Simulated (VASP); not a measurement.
# ScCu2 (I4/mmm) in VASP: further runs

ScCu2 is run at these levels: PBEsol; tasks: single point.

Everything below comes from runs of VASP 6.6.1. Logs are shortened: lines on timing, memory, paths and dates and some standing lists are left out, and cuts for length are marked.

### Step 1. The cell of the first run

The structure is tetragonal, space group I4/mmm (No. 139). The conventional cell has a = 3.226 Å, b = 3.226 Å, c = 8.494 Å, α = 90.00°, β = 90.00°, γ = 90.00°. Within 3.6 Å of Sc (site symmetry 4/mmm) lie 10 Cu at 2.73 to 2.75 Å and 4 Sc at 3.23 Å. Within 3.4 Å of Cu (site symmetry 4mm) lie 9 Cu at 2.61 to 3.23 Å and 5 Sc at 2.73 to 2.75 Å.

### Step 2. Single point, PBEsol (uniaxial strain along c: +3.0 %)

The input, INCAR:

```
SYSTEM = ScCu2
  ALGO = Fast
  EDIFF = 1E-7
  ENCUT = 520
  GGA = PS
  ISIF = 2
  ISMEAR = 0
  LASPH = .True.
  LCHARG = .True.
  LELF = .True.
  LREAL = .False.
  LVHAR = .True.
  LWAVE = .False.
  NBANDS = 42
  NELM = 100
  PREC = Accurate
  SIGMA = 0.1
```

The input, KPOINTS:

```
k-points
0
Gamma
  12 12 6
  0 0 0
```

The input, POSCAR:

```
ScCu2
1.0
    3.2257142698      0.0000000000      0.0000000000
    0.0000000000      3.2257142698      0.0000000000
    0.0000000000      0.0000000000      8.4935991497
Sc Cu
2 4
Direct
    0.0000000000      0.0000000000      0.0000000000
    0.5000000000      0.5000000000      0.5000000000
    0.5000000000      0.5000000000      0.1758255923
    0.0000000000      0.0000000000      0.3241744077
    0.0000000000      0.0000000000      0.6758255923
    0.5000000000      0.5000000000      0.8241744077
```

Potentials or basis: VASP PAW PBE potentials, release 64 (Sc_sv, Cu).

Run with:

```console
> cat potpaw_PBE.64/Sc_sv/POTCAR potpaw_PBE.64/Cu/POTCAR > POTCAR
> mpirun -np 1 vasp_std > vasp.out
```

OUTCAR:

```text
SYSTEM = ScCu2
   EDIFF = 1E-7
   ENCUT = 520
   GGA = PS
   ISIF = 2
   ISMEAR = 0
   LASPH = .True.
   LREAL = .False.
   NELM = 100
   PREC = Accurate

 ion  position               nearest neighbor table
   1  0.000  0.000  0.000-   3 2.73   6 2.73   3 2.73   6 2.73   3 2.73   6 2.73   3 2.73   6 2.73
                             5 2.75   4 2.75
   2  0.500  0.500  0.500-   4 2.73   5 2.73   4 2.73   5 2.73   4 2.73   5 2.73   4 2.73   5 2.73
                             3 2.75   6 2.75
   3  0.500  0.500  0.176-   4 2.61   4 2.61   4 2.61   4 2.61   1 2.73   1 2.73   1 2.73   1 2.73
                             2 2.75
   4  0.000  0.000  0.324-   3 2.61   3 2.61   3 2.61   3 2.61   2 2.73   2 2.73   2 2.73   2 2.73
                             1 2.75
   5  0.000  0.000  0.676-   6 2.61   6 2.61   6 2.61   6 2.61   2 2.73   2 2.73   2 2.73   2 2.73
                             1 2.75
   6  0.500  0.500  0.824-   5 2.61   5 2.61   5 2.61   5 2.61   1 2.73   1 2.73   1 2.73   1 2.73
                             2 2.75

  LATTYP: Found a simple tetragonal cell.
 ALAT       =     3.2257142698
 C/A-ratio  =     2.6330909806

  Lattice vectors:

 A1 = (   3.2257142698,   0.0000000000,   0.0000000000)
 A2 = (   0.0000000000,   3.2257142698,   0.0000000000)
 A3 = (   0.0000000000,   0.0000000000,   8.4935991497)

Analysis of symmetry for initial positions (statically):
=====================================================================
 Subroutine PRICEL returns following result:

  LATTYP: Found a body centered tetragonal cell.
 ALAT       =     3.2257142698
 C/A-ratio  =     2.6330909806

  Lattice vectors:

 A1 = (  -1.6128571349,   1.6128571349,   4.2467995748)
 A2 = (   1.6128571349,  -1.6128571349,   4.2467995748)
 A3 = (   1.6128571349,   1.6128571349,  -4.2467995748)

   2 primitive cells build up your supercell.

 Routine SETGRP: Setting up the symmetry group for a
 simple tetragonal supercell.

 Subroutine GETGRP returns: Found 16 space group operations
 (whereof 16 operations were pure point group operations)
 out of a pool of 16 trial point group operations.

The static configuration has the point symmetry D_4h.

Analysis of symmetry for dynamics (positions and initial velocities):
=====================================================================
 Subroutine PRICEL returns following result:

  LATTYP: Found a body centered tetragonal cell.
 ALAT       =     3.2257142698
 C/A-ratio  =     2.6330909806

  Lattice vectors:

 A1 = (  -1.6128571349,   1.6128571349,   4.2467995748)
 A2 = (   1.6128571349,  -1.6128571349,   4.2467995748)
 A3 = (   1.6128571349,   1.6128571349,  -4.2467995748)

   2 primitive cells build up your supercell.

 Routine SETGRP: Setting up the symmetry group for a
 simple tetragonal supercell.

 Subroutine GETGRP returns: Found 16 space group operations
 (whereof 16 operations were pure point group operations)
 out of a pool of 16 trial point group operations.

The dynamic configuration has the point symmetry D_4h.

 Subroutine INISYM returns: Found 16 space group operations
 (whereof 16 operations are pure point group operations),
 and found     2 'primitive' translations

----------------------------------------------------------------------------------------

                                     Primitive cell

  volume of cell :      44.1889

  direct lattice vectors                    reciprocal lattice vectors
    -1.612857135  1.612857135  4.246799575     0.000000000  0.310008859  0.117735719
     1.612857135 -1.612857135  4.246799575     0.310008859  0.000000000  0.117735719
     1.612857135  1.612857135 -4.246799575     0.310008859  0.310008859  0.000000000

  length of vectors
     4.820572881  4.820572881  4.820572881     0.331613016  0.331613016  0.438418733

  position of ions in fractional coordinates (direct lattice)
     0.000000000  0.000000000  0.000000000
     0.675825592  0.675825592  0.000000000
     0.324174408  0.324174408  0.000000000

  ion indices of the primitive-cell ions
   primitive index   ion index
                 1           1
                 2           5
                 3           4

----------------------------------------------------------------------------------------

 KPOINTS: k-points

Automatic generation of k-mesh.
 Grid dimensions read from file:
 generate k-points for:   12   12    6

 Generating k-lattice:

  Cartesian coordinates                     Fractional coordinates (reciprocal lattice)
     0.025834072  0.000000000  0.000000000     0.083333333  0.000000000  0.000000000
     0.000000000  0.025834072  0.000000000     0.000000000  0.083333333  0.000000000
     0.000000000  0.000000000  0.019622620     0.000000000  0.000000000  0.166666667

  Length of vectors
     0.025834072  0.025834072  0.019622620

  Shift w.r.t. Gamma in fractional coordinates (k-lattice)
     0.000000000  0.000000000  0.000000000

 Subroutine IBZKPT returns following result:
 ===========================================

 Found    112 irreducible k-points:

 Following reciprocal coordinates:
            Coordinates               Weight
  0.000000  0.000000  0.000000      1.000000
  0.083333  0.000000  0.000000      4.000000
  0.166667  0.000000  0.000000      4.000000
  0.250000  0.000000  0.000000      4.000000
  0.333333  0.000000  0.000000      4.000000
  0.416667  0.000000  0.000000      4.000000
[... 16 lines left out ...]
  0.333333  0.333333  0.000000      4.000000
  0.416667  0.333333  0.000000      8.000000
 [... further k-points ...]
   k-points           NKPTS =    112   k-points in BZ     NKDIM =    112   number of bands    NBANDS=     42
   number of dos      NEDOS =    301   number of ions     NIONS =      6
   total plane-waves  NPLWV =  36864
   dimension x,y,z NGX =    24 NGY =   24 NGZ =   64
   dimension x,y,z NGXF=    48 NGYF=   48 NGZF=  128
   ions per type =               2   4
   NGX,Y,Z   is equivalent  to a cutoff of  12.37, 12.37, 12.53 a.u.
   NGXF,Y,Z  is equivalent  to a cutoff of  24.74, 24.74, 25.05 a.u.
 SYSTEM =  ScCu2
   PREC   = accura    normal or accurate (medium, high low for compatibility)
   ISTART =      0    job   : 0-new  1-cont  2-samecut
   ICHARG =      2    charge: 1-file 2-atom 10-const
   ISPIN  =      1    spin polarized calculation?
   LNONCOLLINEAR =      F non collinear calculations
   LSORBIT =      F    spin-orbit coupling
   LASPH  =      T    aspherical Exc in radial PAW
   ENCUT  =  520.0 eV  38.22 Ry    6.18 a.u.   6.00  6.00 15.79*2*pi/ulx,y,z
   NELM   =    100;   NELMIN=  2; NELMDL= -5     # of ELM steps
   EDIFF  = 0.1E-06   stopping-criterion for ELM
   LREAL  =      F    real-space projection
   EDIFFG = 0.1E-05   stopping-criterion for IOM
   NSW    =      0    number of steps for IOM
   IBRION =     -1    ionic relax: 0-MD 1-quasi-New 2-CG
   NFREE  =      0    steps in history (QN), initial steepest desc. (CG)
   ISIF   =      2    stress and relaxation
   ISYM   =      2    0-nonsym 1-usesym 2-fastsym
   POTIM  = 0.5000    time-step for ionic-motion
   TEBEG  =    0.0;   TEEND  =   0.0 temperature during run
   PSTRESS=    0.0 pullay stress
   NELECT =      66.0000    total number of electrons
   NUPDOWN=      -1.0000    fix difference up-down
   EMIN   =  10.00;   EMAX   =-10.00  energy-range for DOS
   EFERMI =   0.00;   METHOD = LEGACY
   ISMEAR =     0;   SIGMA  =   0.10  broadening in eV -4-tet -1-fermi 0-gaus
   EFERMI_NEDOS =   21; number of points for ismear=-14 and -15
   IALGO  =     68    algorithm
   IMIX   =      4    mixing-type and parameters
     AMIX     =   0.40;   BMIX     =  1.00
     AMIX_MAG =   1.60;   BMIX_MAG =  1.00
  volume/ion in A,a.u.               =      14.73        99.40
  Fermi-wavevector in a.u.,A,eV,Ry     =   1.485280  2.806772 30.015218  2.206056
  Thomas-Fermi vector in A             =   2.598711
   LORBIT       =      0    0 simple, 1 ext, 2 COOP (PROOUT), +10 PAW based schemes
   GGA     = PS    functional components
   LHFCALC =     F    Hartree Fock is set to
   AEXX    =    0.0000 exact exchange contribution
   IVDW    =     0    specifies the selected vdW correction
   LEPSILON=     F    determine dielectric tensor
   LRPA    =     F    only Hartree local field effects (RPA)
 non-spin polarized calculation
 RMM-DIIS sequential band-by-band and
 Gauss-broadening in eV      SIGMA  =   0.10
  energy-cutoff  :      520.00
  volume of cell :       88.38
 maximum number of plane-waves:      2411
 NGX is ok and might be reduce to    24
   NGX = 11   NGY = 11   NGZ = 31

 number of electron      65.9999975 magnetization

 Free energy of the ion-electron system (eV)
  ---------------------------------------------------
  ext. energy  EPLUGINS =         0.00000000
  ---------------------------------------------------
  free energy    TOTEN  =       -31.91264675 eV

  energy without entropy =      -31.90044778  energy(sigma->0) =      -31.90654727

 E-fermi :   6.1975     XC(G=0): -11.9408

 val. band max:        6.1941071787   @ k =   0.4167   0.0000   0.0000
 cond. band min:       6.2223856120   @ k =   0.4167   0.1667   0.3333
 fundamental gap:      0.0282784333
 Fermi energy:         6.1974965965

 k-point     1 :       0.0000    0.0000    0.0000
  band No.  band energies     occupation
      1     -42.8864      2.00000
      2     -42.8858      2.00000
      3     -21.6687      2.00000
      4     -21.6544      2.00000
      5     -21.5094      2.00000
      6     -21.5094      2.00000
[... 34 lines left out ...]
     41       9.6804      0.00000
     42       9.6920      0.00000

 k-point     2 :       0.0833    0.0000    0.0000
  band No.  band energies     occupation
      1     -42.8847      2.00000
      2     -42.8841      2.00000
      3     -21.6662      2.00000
      4     -21.6524      2.00000
      5     -21.5274      2.00000
      6     -21.5272      2.00000
[... 979 lines left out ...]
     41       9.5588      0.00000
     42       9.9238      0.00000

 k-point    24 :       0.4167    0.3333    0.0000
  band No.  band energies     occupation
      1     -42.8447      2.00000
      2     -42.8446      2.00000
      3     -21.7266      2.00000
      4     -21.7265      2.00000
      5     -21.6749      2.00000
      6     -21.6748      2.00000
[... 34 lines left out ...]
     41       9.6711      0.00000
     42       9.6896      0.00000

 [... further k-points ...]

------------------------ aborting loop because EDIFF is reached ----------------------------------------

  FORCE on cell =-STRESS in cart. coord.  units (eV):
  Direction    XX          YY          ZZ          XY          YZ          ZX
  --------------------------------------------------------------------------------------
  -------------------------------------------------------------------------------------
  Total       -0.0523588     -0.0523588     -1.8345415      0.0000000      0.0000000     -0.0000000
  in kB       -0.9491976     -0.9491976    -33.2578807      0.0000000      0.0000000     -0.0000000
  external PRESSURE =     -11.7187586 kB  Pullay stress =       0.0000000 kB

 VOLUME and BASIS-vectors are now :
 -----------------------------------------------------------------------------
  energy-cutoff  :      520.00
  volume of cell :       88.38
      direct lattice vectors                 reciprocal lattice vectors
     3.225714270  0.000000000  0.000000000     0.310008859  0.000000000  0.000000000
     0.000000000  3.225714270  0.000000000     0.000000000  0.310008859  0.000000000
     0.000000000  0.000000000  8.493599150     0.000000000  0.000000000  0.117735719

 POSITION                                       TOTAL-FORCE (eV/Angst)
 -----------------------------------------------------------------------------------
      0.00000      0.00000      0.00000        -0.000000     -0.000000      0.000000
      1.61286      1.61286      4.24680         0.000000     -0.000000      0.000000
      1.61286      1.61286      1.49339         0.000000      0.000000      0.067125
      0.00000      0.00000      2.75341        -0.000000      0.000000     -0.067125
      0.00000      0.00000      5.74019         0.000000      0.000000      0.067125
      1.61286      1.61286      7.00021        -0.000000      0.000000     -0.067125
 -----------------------------------------------------------------------------------
    total drift:                                0.000000     -0.000000      0.000000

  FREE ENERGIE OF THE ION-ELECTRON SYSTEM (eV)
  ---------------------------------------------------
  free  energy   TOTEN  =       -31.9126467544 eV

  energy  without entropy=      -31.9004477790  energy(sigma->0) =      -31.90654727
```

Wall time 11 min (1 thread of AMD EPYC 7R13, shared host); peak memory 0.43 GiB.

What came out:

| Quantity | Value |
| --- | --- |
| Free energy | -31.9126 eV |
| Pressure | -1.2 GPa |
| Largest force | 0.067 eV/Å |
| Band gap on the k mesh | zero (bands 33 and 34 overlap by 1.93 eV) |

Forces in eV/Å, atoms in the order of the input:
```
Sc   0.000  0.000  0.000
Sc   0.000  0.000  0.000
Cu   0.000  0.000  0.067
Cu   0.000  0.000 -0.067
Cu   0.000  0.000  0.067
Cu   0.000  0.000 -0.067
```

Stress tensor (GPa, compression positive):
```
-0.09  0.00  0.00
 0.00 -0.09  0.00
 0.00  0.00 -3.33
```

Caveat: the cell differs from its parent crystal (uniaxial strain along c: +3.0 %); the PAW data sets were made with another functional, which shifts forces and pressure a little.

### Step 3. Single point, PBEsol (uniaxial strain along c: +4.5 %, then relaxed in part)

The input, INCAR:

```
  PREC = Accurate
  ENCUT = 520
  EDIFF = 1E-6
  ISMEAR = 0
  SIGMA = 0.1
  LREAL = F
  LASPH = T
  NELM = 60
  ALGO = Fast
  ISIF = 2
  LWAVE = F
  LCHARG = T
  GGA = PS
  LELF = T
  LVHAR = T
  NBANDS = 42
```

The input, KPOINTS:

```
Automatic mesh
0
Gamma
  12 12 6
```

The input, POSCAR:

```
ScCu2
1.0
    3.2004299607      0.0000000000      0.0000000000
    0.0000000000      3.2004299607      0.0000000000
    0.0000000000      0.0000000000      8.6172923412
Sc Cu
2 4
Direct
    0.0000000000      0.0000000000      0.0000000000
    0.5000000000      0.5000000000      0.5000000000
    0.5000000000      0.5000000000      0.1786332961
    0.0000000000      0.0000000000      0.3213667039
    0.0000000000      0.0000000000      0.6786332961
    0.5000000000      0.5000000000      0.8213667039
```

Potentials or basis: VASP PAW PBE potentials, release 64 (Sc_sv, Cu).

Run with:

```console
> cat potpaw_PBE.64/Sc_sv/POTCAR potpaw_PBE.64/Cu/POTCAR > POTCAR
> mpirun -np 1 vasp_std > vasp.out
```

It took 10 min on 1 thread of AMD EPYC 7R13, shared host; peak memory 0.43 GiB.

It converged, with:

* Free energy: -31.8853 eV
* Pressure: -1.0 GPa
* Largest force: 0.003 eV/Å
* Band gap on the k mesh: zero (bands 33 and 34 overlap by 1.89 eV)

Forces in eV/Å, atoms in the order of the input:
```
Sc   0.000  0.000  0.000
Sc   0.000  0.000  0.000
Cu   0.000  0.000  0.003
Cu   0.000  0.000 -0.003
Cu   0.000  0.000  0.003
Cu   0.000  0.000 -0.003
```

Stress tensor (GPa, compression positive):
```
 0.46  0.00  0.00
 0.00  0.46  0.00
 0.00  0.00 -3.97
```

Levels at points of the mesh, in eV from the Fermi level:
```
           k point  band 31  band 32  band 33  band 34  band 35  band 36
(0.00, 0.00, 0.00)    -2.28    -0.86     0.61     0.64     1.65     1.94
(0.50, 0.00, 0.00)    -1.78    -1.78    -0.53    -0.53     0.98     0.98
(0.50, 0.50, 0.00)    -1.48    -1.48    -0.42    -0.42     1.63     1.63
(0.00, 0.00, 0.50)    -1.91    -1.91     0.63     0.63     2.20     2.20
(0.50, 0.00, 0.50)    -1.75    -1.75     0.30     0.30     0.49     0.49
(0.50, 0.50, 0.50)    -1.06    -1.06    -1.06    -1.06     1.59     1.59
```

Caveat: the cell differs from its parent crystal (uniaxial strain along c: +4.5 %, then relaxed in part); the PAW data sets were made with another functional, which shifts forces and pressure a little.

(Part 1 of 2 ends here.)

The gap in the log of VASP goes by the Fermi energy; the results here count the filled bands.